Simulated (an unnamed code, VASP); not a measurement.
# NaNiO2: VASP beside the unnamed code, part 2 of 2

Aim: how closely do two programs agree when they are given the same cell, functional and k mesh? The cell is taken from a series of VASP runs on this material, whose earlier steps may have relaxed, scaled or displaced it; both programs get it as it stands.

VASP 6.6.1 and the unnamed code.

So far. Step 2 (unnamed code: single point, PBEsol, DFT+U): The run ends at a pressure of -3.00 GPa, with forces up to 0.78 eV/Å.

## Step 3: VASP: single point, PBEsol, DFT+U

Level of this step: PBEsol, DFT+U (Ni d 6 eV), spin-polarised from an antiferromagnetic start; plane waves and PAW (Na_pv, Ni, O) (VASP).

The same cell, functional, mesh and smearing now go to VASP, with its own data sets and cutoff.

Lines of VASP's logs that name or quote its potential files are left out.

The input, INCAR:

```
SYSTEM = NaNiO2
PREC = Accurate
ENCUT = 480
EDIFF = 1E-06
NELM = 150
ISMEAR = -1
SIGMA = 0.05
LREAL = .FALSE.
ALGO = Normal
GGA = PS
NBANDS = 38
ISPIN = 2
MAGMOM = 0 0 2 -2 0 0 0 0
LDAU = .TRUE.
LDAUTYPE = 2
LDAUL = -1 2 -1
LDAUU = 0 6 0
LDAUJ = 0 0 0
LDAUPRINT = 1
LASPH = .TRUE.
LMAXMIX = 4
LORBIT = 11
LWAVE = .FALSE.
LCHARG = .FALSE.
KPAR = 4
AMIX = 0.2
BMIX = 1E-04
AMIX_MAG = 0.8
BMIX_MAG = 1E-04
```

The input, POSCAR:

```
NaNiO2
1.0
    5.3300000000     -2.8600000000      0.0000000000
    5.3300000000      0.0000000000      0.0000000000
   -1.9576592612      0.0000000000      5.2359975379
Na Ni O
2 2 4
Direct
    0.0000000000      0.5000000000      0.5000000000
    0.5000000000      0.5000000000      0.5000000000
    0.0000000000      0.0000000000      0.0000000000
    0.5000000000      0.0000000000      0.0000000000
    0.0000000000      0.2780000000      0.7950000000
    0.5000000000      0.2780000000      0.7950000000
    0.0000000000      0.7220000000      0.2050000000
    0.5000000000      0.7220000000      0.2050000000
```

The input, KPOINTS:

```
Automatic mesh
0
Gamma
6 12 6
0 0 0
```

PAW data sets: Na_pv, Ni and O (PBE family, release 64).

Started as:

```bash
> mpirun -np 4 vasp_std
```

Numbers of over 12 decimals in the logs are rounded to 6 here.

Output:

```text
[banner, memory and clock lines left out]
running    4 mpi-ranks, on    1 nodes
 distrk:  each k-point on    1 cores,    4 groups
 distr:  one band on    1 cores,    1 groups

 POSCAR found type information on POSCAR NaNiO
 POSCAR found :  3 types and       8 ions
|                                                                             |
|               ----> ADVICE to this user running VASP <----                  |
|                                                                             |
|     You enforced a specific xc type in the INCAR file but a different       |
|     [... a line on the potential file left out ...]
|     I HOPE YOU KNOW WHAT YOU ARE DOING!                                     |
|                                                                             |

 LDA part: xc-table for (Slater+PW92), standard interpolation
 POSCAR, INCAR and KPOINTS ok, starting setup
 FFT: planning ... GRIDC
 FFT: planning ... GRID_SOFT
 FFT: planning ... GRID
 WAVECAR not read
 entering main loop
       N       E                     dE             d eps       ncg     rms          rms(c)
DAV:   1     0.672665087894E+03    0.67267E+03   -0.27108E+04 20544   0.193E+03
DAV:   2     0.553627981205E+02   -0.61730E+03   -0.58310E+03 21358   0.508E+02
DAV:   3    -0.443324634398E+02   -0.99695E+02   -0.97117E+02 22974   0.205E+02
DAV:   4    -0.493660347612E+02   -0.50336E+01   -0.49953E+01 23410   0.480E+01
DAV:   5    -0.494806199262E+02   -0.11459E+00   -0.11452E+00 22996   0.742E+00    0.371E+01
DAV:   6    -0.367958921245E+02    0.12685E+02   -0.35189E+01 30114   0.939E+01    0.285E+01
DAV:   7    -0.383752718773E+02   -0.15794E+01   -0.84264E+00 24488   0.228E+01    0.182E+01
DAV:   8    -0.389411787304E+02   -0.56591E+00   -0.16038E+00 27804   0.248E+01    0.114E+01
DAV:   9    -0.395741767734E+02   -0.63300E+00   -0.12793E+00 30890   0.181E+01    0.647E+00
DAV:  10    -0.398025107493E+02   -0.22833E+00   -0.34628E-01 27526   0.708E+00    0.432E+00
DAV:  11    -0.399259986297E+02   -0.12349E+00   -0.12607E-01 29476   0.790E+00    0.155E+00
DAV:  12    -0.399425941439E+02   -0.16596E-01   -0.11274E-01 27942   0.381E+00    0.119E+00
DAV:  13    -0.399466666960E+02   -0.40726E-02   -0.33103E-02 28118   0.226E+00    0.659E-01
DAV:  14    -0.399498522634E+02   -0.31856E-02   -0.44406E-03 28364   0.131E+00    0.217E-01
DAV:  15    -0.399502765512E+02   -0.42429E-03   -0.31511E-03 26344   0.770E-01    0.169E-01
DAV:  16    -0.399505797635E+02   -0.30321E-03   -0.11109E-03 24624   0.378E-01    0.106E-01
DAV:  17    -0.399507196959E+02   -0.13993E-03   -0.17706E-04 30710   0.171E-01    0.577E-02
DAV:  18    -0.399507695675E+02   -0.49872E-04   -0.14441E-04 26500   0.162E-01    0.339E-02
DAV:  19    -0.399507919480E+02   -0.22381E-04   -0.50938E-05 28540   0.853E-02    0.170E-02
DAV:  20    -0.399507966541E+02   -0.47061E-05   -0.13983E-05 25684   0.321E-02    0.139E-02
DAV:  21    -0.399508017113E+02   -0.50573E-05   -0.77471E-06 20718   0.380E-02    0.894E-03
DAV:  22    -0.399508043209E+02   -0.26096E-05   -0.52166E-06 21900   0.309E-02    0.378E-03
DAV:  23    -0.399508048851E+02   -0.56420E-06   -0.20019E-06 15950   0.155E-02
   1 F= -.39950805E+02 E0= -.39950411E+02  d E =-.788703E-03  mag=     0.0000
```

Parts of OUTCAR (step 3):

```text
ion  position               nearest neighbor table
   1  0.000  0.500  0.500-   6 2.29   8 2.29   6 2.29   8 2.29   7 2.34   5 2.34
   2  0.500  0.500  0.500-   5 2.29   7 2.29   5 2.29   7 2.29   8 2.34   6 2.34
   3  0.000  0.000  0.000-   8 1.95   6 1.95   8 1.95   6 1.95   5 2.17   7 2.17   4 3.02   4 3.02
                             4 3.02   4 3.02
   4  0.500  0.000  0.000-   7 1.95   5 1.95   7 1.95   5 1.95   8 2.17   6 2.17   3 3.02   3 3.02
                             3 3.02   3 3.02
   5  0.000  0.278  0.795-   4 1.95   4 1.95   3 2.17   2 2.29   2 2.29   1 2.34
   6  0.500  0.278  0.795-   3 1.95   3 1.95   4 2.17   1 2.29   1 2.29   2 2.34
   7  0.000  0.722  0.205-   4 1.95   4 1.95   3 2.17   2 2.29   2 2.29   1 2.34
   8  0.500  0.722  0.205-   3 1.95   3 1.95   4 2.17   1 2.29   1 2.29   2 2.34

  LATTYP: Found a simple monoclinic cell.
 ALAT       =     5.3300000000
 B/A-ratio  =     0.5365853659
 C/A-ratio  =     1.0487804878
 COS(beta)  =    -0.3502073813

 Subroutine GETGRP returns: Found  4 space group operations
 (whereof  4 operations were pure point group operations)

The static configuration has the point symmetry C_2h.

 Found    134 irreducible k-points:

   k-points           NKPTS =    134   k-points in BZ     NKDIM =    134   number of bands    NBANDS=     38

   dimension x,y,z NGX =    48 NGY =   40 NGZ =   40
   dimension x,y,z NGXF=    96 NGYF=   80 NGZF=   80

   ENCUT  =  480.0 eV  35.28 Ry    5.94 a.u.  10.81  9.52  9.99*2*pi/ulx,y,z

   NELECT =      58.0000    total number of electrons

 k-points in reciprocal lattice and weights: Automatic mesh
   0.00000000  0.00000000  0.00000000       0.002
   0.16666667  0.00000000  0.00000000       0.005
   0.33333333  0.00000000  0.00000000       0.005
   0.50000000  0.00000000  0.00000000       0.002
   0.00000000  0.08333333  0.00000000       0.009
   0.33333333  0.08333333  0.00000000       0.009
   0.50000000  0.08333333  0.00000000       0.009
   0.00000000  0.16666667 -0.00000000       0.009
   0.16666667  0.16666667 -0.00000000       0.005
[...]
o =  0.9931  v =  0.0000  0.0000  0.0000  0.0000  0.0000  0.0000  0.0000 -0.5825 -0.5283 -0.6177      0.0000  0.0000  0.0000  0.0000  0.0000  0.0000  0.0000  0.0000  0.0000  0.0000
  o =  1.0349  v =  0.0000  0.0000  0.0000  0.0000  0.0000  0.0000  0.0000 -0.0482 -0.7362  0.6751      0.0000  0.0000  0.0000  0.0000  0.0000  0.0000  0.0000  0.0000  0.0000  0.0000

 average (electrostatic) potential at core
       1 -43.3549       2 -43.3549       3 -87.3328       4 -87.3328       5 -70.4565
       6 -70.4565       7 -70.4565       8 -70.4565

 E-fermi :   3.7181

 spin component 1
 k-point     1 :       0.0000    0.0000    0.0000
  band No.  band energies     occupation
    ...
     25       2.1252      1.00000
     26       2.5890      1.00000
     27       2.7858      1.00000
     28       2.9992      1.00000
     29       3.5033      0.98657
     30       4.8454      0.00000
     31       6.3953      0.00000
     32       6.7758      0.00000
     33       8.3402      0.00000
     34      11.9825      0.00000
    ...

 k-point     2 :       0.1667    0.0000    0.0000
  band No.  band energies     occupation
    ...
     25       2.0212      1.00000
     26       2.1476      1.00000
     27       2.6037      1.00000
     28       3.0196      1.00000
     29       3.3802      0.99884
     30       4.3222      0.00001
     31       6.0668      0.00000
     32       6.7485      0.00000
     33       9.3222      0.00000
     34      12.7362      0.00000
    ...

 k-point     3 :       0.3333    0.0000    0.0000
  band No.  band energies     occupation
    ...
     25       1.6490      1.00000
     26       1.7337      1.00000
     27       1.7709      1.00000
     28       2.9549      1.00000
     29       2.9799      1.00000
     30       4.2327      0.00003
     31       6.0380      0.00000
     32       6.6382      0.00000
     33      11.1650      0.00000
     34      14.0033      0.00000
    ...

 k-point     4 :       0.5000    0.0000    0.0000
  band No.  band energies     occupation
    ...
     25       1.0583      1.00000
     26       1.5972      1.00000
     27       2.4454      1.00000
     28       2.4536      1.00000
     29       2.7291      1.00000
     30       4.4207      0.00000
     31       6.2002      0.00000
     32       6.5631      0.00000
     33      12.9716      0.00000
     34      13.0528      0.00000
    ...

 k-point     5 :       0.0000    0.0833    0.0000
  band No.  band energies     occupation
    ...
     25       2.1039      1.00000
     26       2.5010      1.00000
     27       2.6478      1.00000
     28       2.9987      1.00000
     29       3.4482      0.99550
     30       4.6647      0.00000
     31       6.2718      0.00000
     32       6.7656      0.00000
     33       8.7058      0.00000
     34      12.1436      0.00000
    ...

 k-point     6 :       0.3333    0.0833    0.0000
  band No.  band energies     occupation
    ...
     25       1.7910      1.00000
     26       1.9187      1.00000
     27       2.2949      1.00000
     28       2.9939      1.00000
     29       3.2050      0.99997
     30       4.1436      0.00020
     31       5.9564      0.00000
     32       6.7122      0.00000
     33      10.2688      0.00000
     34      13.3108      0.00000
    ...

  Total       -3.4027348     -4.6895111     -3.9487171      0.0000000      0.0000000     -1.4239811
  in kB      -68.3039803    -94.1337746    -79.2636235      0.0000000      0.0000000    -28.5839429
  external PRESSURE =     -80.5671261 kB  Pullay stress =       0.0000000 kB

  energy-cutoff  :      480.00
  volume of cell :       79.82
      direct lattice vectors                 reciprocal lattice vectors
     5.330000000 -2.860000000  0.000000000     0.000000000 -0.349650350  0.000000000
     5.330000000  0.000000000  0.000000000     0.187617261  0.349650350  0.070147219
    -1.957659261  0.000000000  5.235997538     0.000000000  0.000000000  0.190985575

 POSITION                                       TOTAL-FORCE (eV/Angst)
 -----------------------------------------------------------------------------------
      1.68617      0.00000      2.61800         0.000000      0.000000      0.000000
      4.35117     -1.43000      2.61800         0.000000      0.000000      0.000000
      0.00000      0.00000      0.00000         0.000000      0.000000      0.000000
      2.66500     -1.43000      0.00000        -0.000000      0.000000     -0.000000
     -0.07460      0.00000      4.16262         0.417185     -0.000000      1.132680
      2.59040     -1.43000      4.16262         0.417185     -0.000000      1.132680
      3.44694      0.00000      1.07338        -0.417185      0.000000     -1.132680
      6.11194     -1.43000      1.07338        -0.417185     -0.000000     -1.132680
 -----------------------------------------------------------------------------------
    total drift:                               -0.000000     -0.000000      0.000000

  FREE ENERGIE OF THE ION-ELECTRON SYSTEM (eV)
  ---------------------------------------------------
  free  energy   TOTEN  =       -39.9508048851 eV

  energy  without entropy=      -39.9500161826  energy(sigma->0) =      -39.95041053

 total charge
# of ion       s       p       d       tot
------------------------------------------
    1        0.072   6.014   0.000   6.086
    2        0.072   6.014   0.000   6.086
    3        0.408   0.557   8.222   9.187
    4        0.408   0.557   8.222   9.187
    5        1.562   3.386   0.000   4.948
    6        1.562   3.386   0.000   4.948
    7        1.562   3.386   0.000   4.948
    8        1.562   3.386   0.000   4.948
--------------------------------------------------
tot          7.209  26.684  16.443  50.336

 magnetization (x)
# of ion       s       p       d       tot
------------------------------------------
    1        0.002  -0.000   0.000   0.001
    2       -0.002   0.000   0.000  -0.001
    3        0.011   0.007   1.162   1.180
    4       -0.011  -0.007  -1.162  -1.180
    5        0.003   0.172   0.000   0.175
    6       -0.003  -0.172   0.000  -0.175
    7        0.003   0.172   0.000   0.175
    8       -0.003  -0.172   0.000  -0.175
--------------------------------------------------
tot          0.000   0.000   0.000   0.000

[... 1 further part left out ...]
```

The magnetic state follows from one typed start and may not be the lowest.

## Step 4: Differences

Known differences besides the potentials themselves: U acts on the PAW sphere in VASP and on atomic orbitals in the unnamed code, so only states and trends compare; the data sets hold 78 valence electrons in the unnamed code (default PAW (the set named soft_2) files) and 58 in VASP; the cutoff is 420 eV in the unnamed code and 480 eV in VASP; the unnamed code makes its cores anew for this functional, VASP keeps those of its PBE data sets; site moments are counted in spheres of each program's own size. Total energies have different zeros and are not compared.

Compared:

| quantity | unnamed code | VASP | difference |
| --- | --- | --- | --- |
| pressure (GPa) | -3.00 | -8.06 | +5.05 |
| pressure without the unnamed code's Pulay correction (GPa) | -3.68 | -8.06 | +4.37 |
| gap on the k mesh (eV) | 0.261 | 0.398 | -0.137 |
| moment on Ni3 (μB) | 1.15 | 1.18 | -0.03 |
| moment on Ni4 (μB) | -1.15 | -1.18 | +0.03 |
| moment on O5 (μB) | 0.20 | 0.17 | +0.02 |
| moment on O6 (μB) | -0.20 | -0.17 | -0.02 |
| moment on O7 (μB) | 0.20 | 0.17 | +0.02 |
| moment on O8 (μB) | -0.20 | -0.17 | -0.02 |

Forces (eV/Å; atoms numbered as in POSCAR):

| atom | unnamed code x, y, z | VASP x, y, z |
| --- | --- | --- |
| Na1 | 0.000, 0.000, 0.000 | 0.000, 0.000, 0.000 |
| Na2 | 0.000, 0.000, 0.000 | 0.000, 0.000, 0.000 |
| Ni3 | 0.000, 0.000, 0.000 | 0.000, 0.000, 0.000 |
| Ni4 | 0.000, 0.000, 0.000 | 0.000, 0.000, 0.000 |
| O5 | 0.316, 0.000, 0.715 | 0.417, 0.000, 1.133 |
| O6 | 0.316, 0.000, 0.715 | 0.417, 0.000, 1.133 |
| O7 | -0.316, 0.000, -0.715 | -0.417, 0.000, -1.133 |
| O8 | -0.316, 0.000, -0.715 | -0.417, 0.000, -1.133 |

The forces differ by 176 meV/Å r.m.s., which is 35.6 % of the r.m.s. force of 0.49 eV/Å (both taken over all components). A gap on the mesh is an upper bound, since the band edges may lie between its points. The unnamed code's pressure holds a Pulay correction of 0.68 GPa; VASP's holds none.

## Step 5: Outcome

| Quantity | Value |
| --- | --- |
| r.m.s. force difference (single point, PBEsol, DFT+U) | 36 % of the r.m.s. force |
| difference in pressure (single point, PBEsol, DFT+U) | 5.1 GPa |
| difference in gap on the k mesh (single point, PBEsol, DFT+U) | -0.14 eV |

**Reading.** The r.m.s. force difference is 36 % of the r.m.s. force (single point, PBEsol, DFT+U). How closely two codes agree says nothing of how well the functional describes the real material.

[Lines on the potential files, build, host, timing and source positions are cut from VASP's logs without a mark.]

[Logs are printed without paths, hosts, clocks, repeated set-up lines and the standing remarks that a program may print on its own settings, such as how far it seeks lower states.]

[Hosts, paths, dates, database ids (printed as entryN), source tags and the programs' standing remarks are cut or masked in the printed files.]
